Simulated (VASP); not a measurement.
# Ba2CaTeO6: the relaxed cell at several levels, part 3 of 3

Aim: relax Ba2CaTeO6 at several levels and hold each cell against experiment. LASPH is on for some levels and off for others; the table marks which. The start is a computed cell from the Materials Project.

VASP 6.6.1, plane waves and PAW; the level of theory is named at each step.

So far. Step 3 (Relaxation with PBEsol): It ends at 14.79 Å³/atom, -4.0 % from the start, with 0.01 GPa left. The conventional cell has a = 8.395 Å. Step 4 (Relaxation with r2SCAN): It ends at 14.97 Å³/atom, -2.8 % from the start, with 0.04 GPa left. The conventional cell has a = 8.429 Å.

### 5. Relaxation with r2SCAN + rVV10

This step: r2SCAN with rVV10; plane waves and PAW (Ba_sv, Ca_sv, Te, O) (VASP 6.6.1).

LUSE_VDW switches on a nonlocal correlation term for dispersion.

INCAR

```
SYSTEM = Ba2CaTeO6
PREC = Accurate
ENCUT = 560
EDIFF = 1E-06
NELM = 100
ISMEAR = -1
SIGMA = 0.05
LREAL = .FALSE.
ALGO = Normal
METAGGA = R2SCAN
LUSE_VDW = .TRUE.
IVDW_NL = 2
BPARAM = 11.95
CPARAM = 0.0093
LASPH = .TRUE.
NBANDS = 46
LORBIT = 11
LWAVE = .FALSE.
LCHARG = .FALSE.
KPAR = 8
IBRION = 2
NSW = 60
ISIF = 3
EDIFFG = -0.01
```

POSCAR

```
Ba2CaTeO6
1.0
    0.0000000000      4.2543230000      4.2543230000
    4.2543230000      0.0000000000      4.2543230000
    4.2543230000      4.2543230000      0.0000000000
Ba Ca Te O
2 1 1 6
Direct
    0.7500000000      0.7500000000      0.7500000000
    0.2500000000      0.2500000000      0.2500000000
    0.0000000000      0.0000000000      0.0000000000
    0.5000000000      0.5000000000      0.5000000000
    0.7299290000      0.2700710000      0.7299290000
    0.7299290000      0.2700710000      0.2700710000
    0.7299290000      0.7299290000      0.2700710000
    0.2700710000      0.2700710000      0.7299290000
    0.2700710000      0.7299290000      0.7299290000
    0.2700710000      0.7299290000      0.2700710000
```

KPOINTS

```
Automatic mesh
0
Gamma
5 5 5
0 0 0
```

The projector-augmented-wave data sets are Ba_sv, Ca_sv, Te and O (PBE family, release 64).

Started as:

```sh
> mpirun -np 8 vasp_std
```

Log:

```text
[banner, memory and clock lines left out]
running    8 mpi-ranks, on    1 nodes
[...]
[... a notice as in an earlier step ...]

|                                                                             |
|               ----> ADVICE to this user running VASP <----                  |
|                                                                             |
|     You have switched on vdW-DFT.                                           |
|     This routine was written and supplied by Jiri Klimes. We recommend      |
|     that you carefully read and cite the following publications:            |
|       J. Klimes, D.R. Bowler, A. Michelides                                 |
|          J. Phys.: Cond Matt. 22 022201 (2010)                              |
|       J. Klimes, D.R. Bowler, A. Michelides                                 |
|          Phys. Rev. B. 83, 195131 (2011)                                    |
|     and references therein.                                                 |
[...]
Total rVV10 correction in eV:      1.7785781    76.1673487
Total rVV10 correction in eV:      1.7785781    76.1673487
Total rVV10 correction in eV:      1.7785781    76.1673487
Total rVV10 correction in eV:      1.7785781    76.1673487
Total rVV10 correction in eV:      1.7785858    76.1673487
Total rVV10 correction in eV:      1.7785858    76.1673487
Total rVV10 correction in eV:      1.7785858    76.1673487
Total rVV10 correction in eV:      1.7785858    76.1673487
Total rVV10 correction in eV:      1.7785858    76.1673487
Total rVV10 correction in eV:      1.7785858    76.1673487
Total rVV10 correction in eV:      1.7785858    76.1673487
Total rVV10 correction in eV:      1.7785858    76.1673487
   1 F= -.14569189E+03 E0= -.14569189E+03  d E =-.145692E+03
[... from here on, the cycles between the ionic steps are left out ...]
   2 F= -.14564687E+03 E0= -.14564687E+03  d E =0.450223E-01
   3 F= -.14578984E+03 E0= -.14578984E+03  d E =-.979471E-01
   4 F= -.14578984E+03 E0= -.14578984E+03  d E =-.979422E-01
   5 F= -.14579263E+03 E0= -.14579263E+03  d E =-.279461E-02
 trial-energy change:   -0.002795  1 .order   -0.002772   -0.005801    0.000256
 step:   0.8578(harm=  0.8570)  dis= 0.00536  next Energy=  -145.792635 (dE=-0.280E-02)
 reached required accuracy - stopping structural energy minimisation
```

Wall time 14 min (8 MPI ranks of Intel Xeon 6975P-C (Granite Rapids), shared host); peak memory 6.4 GiB.

Parts of OUTCAR (step 5):

```text
  Total        0.0557998      0.0557998      0.0557998     -0.0000000     -0.0000000     -0.0000000
  in kB        0.6030345      0.6030345      0.6030345     -0.0000000     -0.0000000     -0.0000000
  external PRESSURE =       0.6030345 kB  Pullay stress =       0.0000000 kB

 POSITION                                       TOTAL-FORCE (eV/Angst)
 -----------------------------------------------------------------------------------
      6.30108      6.30108      6.30108         0.000000      0.000000     -0.000000
      2.10036      2.10036      2.10036         0.000000      0.000000     -0.000000
      0.00000      0.00000      0.00000         0.000000      0.000000     -0.000000
      4.20072      4.20072      4.20072         0.000000      0.000000     -0.000000
      4.20072      6.12734      4.20072         0.000000      0.000002      0.000000
      2.27410      4.20072      4.20072        -0.000002      0.000000     -0.000000
      4.20072      4.20072      6.12734         0.000000      0.000000      0.000002
      4.20072      4.20072      2.27410        -0.000000      0.000000     -0.000002
      6.12734      4.20072      4.20072         0.000002      0.000000      0.000000
      4.20072      2.27410      4.20072        -0.000000     -0.000002     -0.000000
 -----------------------------------------------------------------------------------
    total drift:                                0.000000      0.000000      0.000000

  FREE ENERGIE OF THE ION-ELECTRON SYSTEM (eV)
  ---------------------------------------------------
  free  energy   TOTEN  =      -145.7926299406 eV

  energy  without entropy=     -145.7926299405  energy(sigma->0) =     -145.79262994

[... 2 parts as in an earlier step ...]

[... 2 further parts left out ...]
[key lines of the parts left out:]
E-fermi :   3.9839
```

The steps of the relaxation:

| step | energy less that of the first step (eV) | largest force (eV/Å) | pressure (GPa) | volume (Å³) |
| --- | --- | --- | --- | --- |
| 1 | 0.0000 | 0.4863 | -5.04 | 154.00 |
| 2 | 0.0450 | 1.0281 | 6.40 | 143.46 |
| 3 | -0.0979 | 0.1301 | -0.33 | 149.03 |
| 4 | -0.0979 | 0.1440 | -0.23 | 148.94 |
| 5 | -0.1007 | 0.0000 | 0.06 | 148.25 |

| conventional cell, symmetrised | before | after | change |
| --- | --- | --- | --- |
| a (Å) | 8.509 | 8.401 | -1.3 % |
| b (Å) | 8.509 | 8.401 | -1.3 % |
| c (Å) | 8.509 | 8.401 | -1.3 % |
| volume (Å³/atom) | 15.40 | 14.83 | -3.7 % |

The relaxed structure:

```cif
data_structure
_symmetry_space_group_name_H-M 'P 1'
_symmetry_Int_Tables_number 1
_cell_length_a 5.9407
_cell_length_b 5.9407
_cell_length_c 5.9407
_cell_angle_alpha 60.000
_cell_angle_beta 60.000
_cell_angle_gamma 60.000
_cell_volume 148.25
loop_
_atom_site_label
_atom_site_type_symbol
_atom_site_fract_x
_atom_site_fract_y
_atom_site_fract_z
_atom_site_occupancy
Ba1 Ba 0.75000 0.75000 0.75000 1
Ba2 Ba 0.25000 0.25000 0.25000 1
Ca3 Ca 0.00000 0.00000 0.00000 1
Te4 Te 0.50000 0.50000 0.50000 1
O5 O 0.72932 0.27068 0.72932 1
O6 O 0.72932 0.27068 0.27068 1
O7 O 0.72932 0.72932 0.27068 1
O8 O 0.27068 0.27068 0.72932 1
O9 O 0.27068 0.72932 0.72932 1
O10 O 0.27068 0.72932 0.27068 1
```

It ends at 14.83 Å³/atom, -3.7 % from the start, with 0.06 GPa left. The conventional cell has a = 8.401 Å. Against plain r2SCAN, the dispersion term moves a by -0.3 %.

### 6. Relaxation with optB88-vdW

This step: optB88-vdW; plane waves and PAW (Ba_sv, Ca_sv, Te, O) (VASP 6.6.1).

optB88-vdW pairs nonlocal correlation with a B88-type exchange refitted to the binding of molecular dimers.

INCAR, as its differences from that of step 5:

```diff
@@ -9,7 +9,7 @@
 ALGO = Normal
-METAGGA = R2SCAN
+GGA = BO
+AGGAC = 0
 LUSE_VDW = .TRUE.
-IVDW_NL = 2
-BPARAM = 11.95
-CPARAM = 0.0093
+PARAM1 = 0.1833333333
+PARAM2 = 0.22
 LASPH = .TRUE.
```

POSCAR is that of step 5.

KPOINTS is that of step 5.

Started as:

```sh
> mpirun -np 8 vasp_std
```

Log:

```text
[banner, memory and clock lines left out]
running    8 mpi-ranks, on    1 nodes
[...]
[... a notice as in an earlier step ...]

 [... a notice as in an earlier step ...]

 [... a notice as in an earlier step ...]

 LDA part: xc-table for (Slater+PW92), standard interpolation
 POSCAR, INCAR and KPOINTS ok, starting setup
[...]
entering main loop
       N       E                     dE             d eps       ncg     rms          rms(c)
DAV:   1     0.617661590052E+03    0.61766E+03   -0.38557E+04   920   0.158E+03
DAV:   2    -0.147903645685E+02   -0.63245E+03   -0.61545E+03  1264   0.358E+02
DAV:   3    -0.554359168945E+02   -0.40646E+02   -0.40452E+02  1162   0.978E+01
DAV:   4    -0.567001482881E+02   -0.12642E+01   -0.12623E+01  1512   0.143E+01
[...]
DAV:  13    -0.453556847241E+02    0.41242E-05   -0.30388E-05  1282   0.278E-02    0.180E-02
DAV:  14    -0.453556860522E+02   -0.13281E-05   -0.67526E-06  1112   0.135E-02    0.382E-03
DAV:  15    -0.453556862830E+02   -0.23077E-06   -0.44347E-07   630   0.372E-03
   1 F= -.45355686E+02 E0= -.45355686E+02  d E =-.453557E+02
[... from here on, the cycles between the ionic steps are left out ...]
   2 F= -.45367727E+02 E0= -.45367727E+02  d E =-.120411E-01
   3 F= -.45368279E+02 E0= -.45368279E+02  d E =-.125927E-01
   4 F= -.45368747E+02 E0= -.45368747E+02  d E =-.468365E-03
   5 F= -.45369251E+02 E0= -.45369251E+02  d E =-.972026E-03
[...]
reached required accuracy - stopping structural energy minimisation
```

Wall time 11 min (8 MPI ranks); peak memory 7.2 GiB; 84 min of CPU time.

OUTCAR, selected parts (step 6):

```text
  Total       -0.0015644     -0.0015644     -0.0015644      0.0000000     -0.0000000     -0.0000000
  in kB       -0.0165177     -0.0165177     -0.0165177      0.0000000     -0.0000000     -0.0000000
  external PRESSURE =      -0.0165177 kB  Pullay stress =       0.0000000 kB

 POSITION                                       TOTAL-FORCE (eV/Angst)
 -----------------------------------------------------------------------------------
      6.35015      6.35015      6.35015        -0.000000      0.000000      0.000000
      2.11672      2.11672      2.11672         0.000000      0.000000      0.000000
      0.00000      0.00000      0.00000         0.000000      0.000000      0.000000
      4.23343      4.23343      4.23343         0.000000      0.000000      0.000000
      4.23343      6.18922      4.23343         0.000000      0.000295      0.000000
      2.27764      4.23343      4.23343        -0.000295      0.000000      0.000000
      4.23343      4.23343      6.18922         0.000000      0.000000      0.000295
      4.23343      4.23343      2.27764         0.000000      0.000000     -0.000295
      6.18922      4.23343      4.23343         0.000295      0.000000      0.000000
      4.23343      2.27764      4.23343         0.000000     -0.000295      0.000000
 -----------------------------------------------------------------------------------
    total drift:                               -0.000000     -0.000000     -0.000000

  FREE ENERGIE OF THE ION-ELECTRON SYSTEM (eV)
  ---------------------------------------------------
  free  energy   TOTEN  =       -45.3692509605 eV

  energy  without entropy=      -45.3692509605  energy(sigma->0) =      -45.36925096

[... 2 parts as in an earlier step ...]

[... 2 further parts left out ...]
[key lines of the parts left out:]
E-fermi :   4.0930
```

It ends at 15.17 Å³/atom, -1.5 % from the start, with 0.00 GPa left. The conventional cell has a = 8.467 Å.

### 7. Relaxation with r2SCAN + D4

This step: r2SCAN with D4; plane waves and PAW (Ba_sv, Ca_sv, Te, O) (VASP 6.6.1).

A dispersion term adds the long-range attraction that semilocal functionals lack. D4 lets the coefficients depend on atomic charges too.

INCAR, as its differences from that of step 6:

```diff
@@ -9,7 +9,8 @@
 ALGO = Normal
-GGA = BO
-AGGAC = 0
-LUSE_VDW = .TRUE.
-PARAM1 = 0.1833333333
-PARAM2 = 0.22
+METAGGA = R2SCAN
+IVDW = 13
+VDW_S6 = 1
+VDW_S8 = 0.6018749
+VDW_A1 = 0.51559235
+VDW_A2 = 5.77342911
 LASPH = .TRUE.
```

POSCAR is that of step 6.

KPOINTS is that of step 6.

Started as:

```sh
> mpirun -np 8 vasp_std
```

Log:

```text
[... set-up lines as in an earlier step ...]
 entering main loop
       N       E                     dE             d eps       ncg     rms          rms(c)
[... 16 cycles as in an earlier step ...]
   1 F= -.14825575E+03 E0= -.14825575E+03  d E =-.148256E+03
[...]
2 F= -.14821240E+03 E0= -.14821240E+03  d E =0.433429E-01
[...]
3 F= -.14834757E+03 E0= -.14834757E+03  d E =-.918202E-01
[...]
4 F= -.14834756E+03 E0= -.14834756E+03  d E =-.918142E-01
[...]
5 F= -.14834952E+03 E0= -.14834952E+03  d E =-.195897E-02
 trial-energy change:   -0.001959  1 .order   -0.001927   -0.003950    0.000097
 step:   0.8742(harm=  0.8733)  dis= 0.00444  next Energy=  -148.349520 (dE=-0.196E-02)
 reached required accuracy - stopping structural energy minimisation
```

Elapsed: 3.6 min, on 8 MPI ranks; peak memory 3.4 GiB.

OUTCAR, selected parts (step 7):

```text
  Edisp (eV):   -0.81036

  Total       0.05199     0.05199     0.05199     0.00000    -0.00000     0.00000
  in kB       0.56055     0.56055     0.56055     0.00000    -0.00000     0.00000
  external pressure =        0.56 kB  Pullay stress =        0.00 kB

 POSITION                                       TOTAL-FORCE (eV/Angst)
 -----------------------------------------------------------------------------------
      6.30606      6.30606      6.30606         0.000000      0.000000      0.000000
      2.10202      2.10202      2.10202         0.000000      0.000000     -0.000000
      0.00000      0.00000      0.00000         0.000000      0.000000     -0.000000
      4.20404      4.20404      4.20404         0.000000      0.000000     -0.000000
      4.20404      6.13055      4.20404         0.000000      0.003914      0.000000
      2.27752      4.20404      4.20404        -0.003914      0.000000      0.000000
      4.20404      4.20404      6.13055         0.000000      0.000000      0.003914
      4.20404      4.20404      2.27752         0.000000      0.000000     -0.003914
      6.13055      4.20404      4.20404         0.003914      0.000000      0.000000
      4.20404      2.27752      4.20404         0.000000     -0.003914      0.000000
 -----------------------------------------------------------------------------------
    total drift:                               -0.000000     -0.000000     -0.000000

  FREE ENERGIE OF THE ION-ELECTRON SYSTEM (eV)
  ---------------------------------------------------
  free  energy   TOTEN  =      -148.3495191091 eV

  energy  without entropy=     -148.3495191091  energy(sigma->0) =     -148.34951911

[... 2 parts as in an earlier step ...]

[... 2 further parts left out ...]
[key lines of the parts left out:]
E-fermi :   4.1449
```

It ends at 14.86 Å³/atom, -3.5 % from the start, with 0.06 GPa left. The conventional cell has a = 8.408 Å. Against plain r2SCAN, the dispersion term moves a by -0.3 %.

### 8. Relaxation with BLYP + D3(BJ)

This step: BLYP with D3(BJ); plane waves and PAW (Ba_sv, Ca_sv, Te, O) (VASP 6.6.1).

BLYP comes from molecular chemistry and underbinds dense solids. D3 with Becke-Johnson damping keeps a finite attraction at short range.

INCAR, as its differences from that of step 7:

```diff
@@ -9,9 +9,12 @@
 ALGO = Normal
-METAGGA = R2SCAN
-IVDW = 13
+GGA = B5
+ALDAX = 1
+AGGAX = 1
+AGGAC = 1
+ALDAC = 0
+IVDW = 12
 VDW_S6 = 1
-VDW_S8 = 0.6018749
-VDW_A1 = 0.51559235
-VDW_A2 = 5.77342911
-LASPH = .TRUE.
+VDW_S8 = 2.6996
+VDW_A1 = 0.4298
+VDW_A2 = 4.2359
 NBANDS = 46
```

POSCAR is that of step 7.

KPOINTS is that of step 7.

Started as:

```sh
> mpirun -np 8 vasp_std
```

Log:

```text
[banner, memory and clock lines left out]
running    8 mpi-ranks, on    1 nodes
[...]
[... a notice as in an earlier step ...]

 [... a notice as in an earlier step ...]

 LDA part: xc-table for (Slater(with rela. corr.)+VWN5), standard interpolation
 POSCAR, INCAR and KPOINTS ok, starting setup
[...]
entering main loop
       N       E                     dE             d eps       ncg     rms          rms(c)
DAV:   1     0.605934887907E+03    0.60593E+03   -0.38622E+04   920   0.158E+03
DAV:   2    -0.292051305957E+02   -0.63514E+03   -0.61809E+03  1264   0.359E+02
DAV:   3    -0.697857575070E+02   -0.40581E+02   -0.40394E+02  1178   0.979E+01
DAV:   4    -0.710446876943E+02   -0.12589E+01   -0.12572E+01  1528   0.143E+01
[...]
DAV:  12    -0.588000567505E+02   -0.80770E-04   -0.24446E-04  1112   0.916E-02    0.268E-02
DAV:  13    -0.588000528000E+02    0.39505E-05   -0.25874E-05  1122   0.268E-02    0.134E-02
DAV:  14    -0.588000536836E+02   -0.88363E-06   -0.34821E-06   976   0.949E-03
   1 F= -.64193328E+02 E0= -.64193328E+02  d E =-.641933E+02
[... from here on, the cycles between the ionic steps are left out ...]
   2 F= -.64209059E+02 E0= -.64209059E+02  d E =-.157316E-01
   3 F= -.64209182E+02 E0= -.64209182E+02  d E =-.158540E-01
   4 F= -.64209210E+02 E0= -.64209210E+02  d E =-.280912E-04
   5 F= -.64209587E+02 E0= -.64209587E+02  d E =-.404883E-03
[...]
reached required accuracy - stopping structural energy minimisation
```

The job ended after 2.1 min (8 MPI ranks; peak memory 3.3 GiB; 17 min of CPU time).

OUTCAR, selected parts (step 8):

```text
 Edisp (eV)   -5.46764

 Edisp (eV)   -5.47313

  Total      -0.00044    -0.00044    -0.00044     0.00000     0.00000    -0.00000
  in kB      -0.00464    -0.00464    -0.00464     0.00000     0.00000    -0.00000
  external pressure =       -0.00 kB  Pullay stress =        0.00 kB

 POSITION                                       TOTAL-FORCE (eV/Angst)
 -----------------------------------------------------------------------------------
      6.34899      6.34899      6.34899        -0.000000     -0.000000     -0.000000
      2.11633      2.11633      2.11633         0.000000      0.000000      0.000000
      0.00000      0.00000      0.00000        -0.000000     -0.000000     -0.000000
      4.23266      4.23266      4.23266         0.000000      0.000000     -0.000000
      4.23266      6.19005      4.23266         0.000000      0.000757      0.000000
      2.27528      4.23266      4.23266        -0.000757      0.000000     -0.000000
      4.23266      4.23266      6.19005         0.000000      0.000000      0.000757
      4.23266      4.23266      2.27528         0.000000      0.000000     -0.000757
      6.19005      4.23266      4.23266         0.000757      0.000000      0.000000
      4.23266      2.27528      4.23266         0.000000     -0.000757     -0.000000
 -----------------------------------------------------------------------------------
    total drift:                                0.000000      0.000000     -0.000000

  FREE ENERGIE OF THE ION-ELECTRON SYSTEM (eV)
  ---------------------------------------------------
  free  energy   TOTEN  =       -64.2095865813 eV

  energy  without entropy=      -64.2095865813  energy(sigma->0) =      -64.20958658

[... 2 parts as in an earlier step ...]

[... 2 further parts left out ...]
[key lines of the parts left out:]
E-fermi :   4.6383
```

It ends at 15.17 Å³/atom, -1.5 % from the start, with 0.00 GPa left. The conventional cell has a = 8.465 Å.

### 9. The cells as a table

This step: relaxed cells at several levels; plane waves and PAW (VASP 6.6.1).

Derived from the runs above.

Lengths are those of the conventional cell; cost is the wall time of each run, as given at its step, times its ranks, without the set-up around it; LASPH differs between rows, which moves results and costs too. Results by level, by row:

| level | volume (Å³/atom) | change from the start (%) | a (Å) | cost (core minutes) | LASPH |
| --- | --- | --- | --- | --- | --- |
| LDA | 14.38 | -6.6 | 8.316 | 9.6 | off |
| PBEsol | 14.79 | -4 | 8.395 | 9.87 | off |
| r2SCAN | 14.97 | -2.8 | 8.429 | 28.3 | on |
| r2SCAN + rVV10 | 14.83 | -3.7 | 8.401 | 116 | on |
| optB88-vdW | 15.17 | -1.5 | 8.467 | 84.7 | on |
| r2SCAN + D4 | 14.86 | -3.5 | 8.408 | 28.9 | on |
| BLYP + D3(BJ) | 15.17 | -1.5 | 8.465 | 16.8 | off |

### 10. Summary of results

```json
{
  "volume, LDA": "14.38 Å³/atom",
  "volume, PBEsol": "14.79 Å³/atom",
  "volume, r2SCAN": "14.97 Å³/atom",
  "volume, r2SCAN + rVV10": "14.83 Å³/atom",
  "volume, optB88-vdW": "15.17 Å³/atom",
  "volume, r2SCAN + D4": "14.86 Å³/atom",
  "volume, BLYP + D3(BJ)": "15.17 Å³/atom"
}
```

For Ba2CaTeO6 the levels give volumes between 14.38 Å³/atom (LDA) and 15.17 Å³/atom (optB88-vdW), a spread of 5.6 %, while the cost of the finished runs spans a factor of 12. Within 1 % of experiment on every length: LDA, PBEsol, r2SCAN, r2SCAN + rVV10 and r2SCAN + D4. The nearest, LDA, is among the cheap ones. Thermal and zero-point expansion, often some tenths of a per cent in length, bear on this order: with the measured lengths lowered by an assumed 0.4 % the nearest is still LDA. The costs hold the number of ionic steps as well as the price of the functional. Adding rVV10 to r2SCAN changes the volume by -1.0 % (a by -0.3 %). Adding D4 to r2SCAN changes the volume by -0.8 % (a by -0.3 %). Within 0.02 Å all end in space group Fm-3m; the runs can't lower the symmetry of the start. LASPH is on for some levels and off for others, so differences between them are not the functional's alone. Each is a single relaxation on the plane waves of the start cell, so larger changes of volume carry a basis-set error that was not tested here.

Calculation against experiment:

| quantity | measured | LDA | PBEsol | r2SCAN | r2SCAN + rVV10 | optB88-vdW | r2SCAN + D4 | BLYP + D3(BJ) |
| --- | --- | --- | --- | --- | --- | --- | --- | --- |
| lattice constant a (Å) | 8.3536 | 8.316 (-0.5 %) | 8.395 (+0.5 %) | 8.429 (+0.9 %) | 8.401 (+0.6 %) | 8.467 (+1.4 %) | 8.408 (+0.7 %) | 8.465 (+1.3 %) |

Measured values from pmc:6038633 (2018).

**Verdict.** For the lattice constant a, of the levels listed nearest comes LDA (-0.5 %, good agreement) and farthest optB88-vdW (+1.4 %, fair agreement). The grades are ours: good and fair within 0.7 and 1.5 % for the lattice constant a. Zero-point motion and thermal expansion (measured at up to 293 K) are not in the computed lattice constants.

[Lines on the potential files, build, host, timing and source positions are cut from VASP's logs without a mark.]

[Logs are printed without paths, hosts, clocks, repeated set-up lines and the standing remarks that a program may print on its own settings, such as how far it seeks lower states.]

[Hosts, paths, dates, database ids (printed as entryN), source tags and the programs' standing remarks are cut or masked in the printed files.]

[A measured line is paired with the nearest computed mode of its activity, which favours agreement.]

[In band tables of VASP the shares of atoms and orbitals are scaled to a sum of 1 inside the atoms' spheres.]
